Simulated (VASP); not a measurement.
Here is a VASP 6.6.1 calculation.

File INCAR:

```
PREC     = Accurate       # precision mode
ENCUT    = 980            # plane-wave cutoff, eV
EDIFF    = 1E-6           # SCF threshold, eV
ISMEAR   = -1             # smearing method
SIGMA    = 0.05           # smearing width, eV
LREAL    = F              # projectors in reciprocal space
LASPH    = T              # aspherical terms in the spheres
NELM     = 80             # most SCF steps
ALGO     = Normal         # electronic algorithm
ISIF     = 3              # what is computed and relaxed
LWAVE    = F              # write WAVECAR
LCHARG   = F              # write CHGCAR
GGA      = PE             # functional
IBRION   = 2              # ionic algorithm
NSW      = 60             # ionic steps
EDIFFG   = -0.01          # ionic threshold
```

Contents of KPOINTS:

```
Automatic mesh
0
Gamma
  5 5 5
```

POSCAR

```
ZnCu2GeTe4
1.0
   -3.0466230000      3.0466230000      6.0336230000
    3.0466230000     -3.0466230000      6.0336230000
    3.0466230000      3.0466230000     -6.0336230000
Te Ge Zn Cu
4 1 1 2
Direct
    0.8819750000      0.8819750000      0.4974900000
    0.1180250000      0.6155150000      0.0000000000
    0.6155150000      0.1180250000      0.0000000000
    0.3844850000      0.3844850000      0.5025100000
    0.5000000000      0.5000000000      0.0000000000
    0.0000000000      0.0000000000      0.0000000000
    0.2500000000      0.7500000000      0.5000000000
    0.7500000000      0.2500000000      0.5000000000
```

Potentials or basis: VASP PAW PBE potentials, release 64 (Te, Ge_h, Zn, Cu).

Command:

```sh
$ cat potpaw_PBE.64/Te/POTCAR potpaw_PBE.64/Ge_h/POTCAR potpaw_PBE.64/Zn/POTCAR potpaw_PBE.64/Cu/POTCAR > POTCAR
$ mpirun -np 1 vasp_std > vasp.out
```

(1) Estimate the space group after relaxing (to 0.05 Å).

(2) What does it give for the relaxed volume?

(3) Estimate the relaxed cell.

Results:

(1) I-42m (No. 121).

(2) 28.17 Å³/atom.

(3) a = 7.429 Å, b = 7.429 Å, c = 7.429 Å, α = 131.48°, β = 131.48°, γ = 71.05°.

Time and hardware: the PBE cell relaxation behind this (8 atoms in its input) took 61 min (wall time) on one MPI rank of Intel Xeon Platinum 8259CL (Skylake/Cascade Lake). The host was shared with other jobs, which can slow a run.
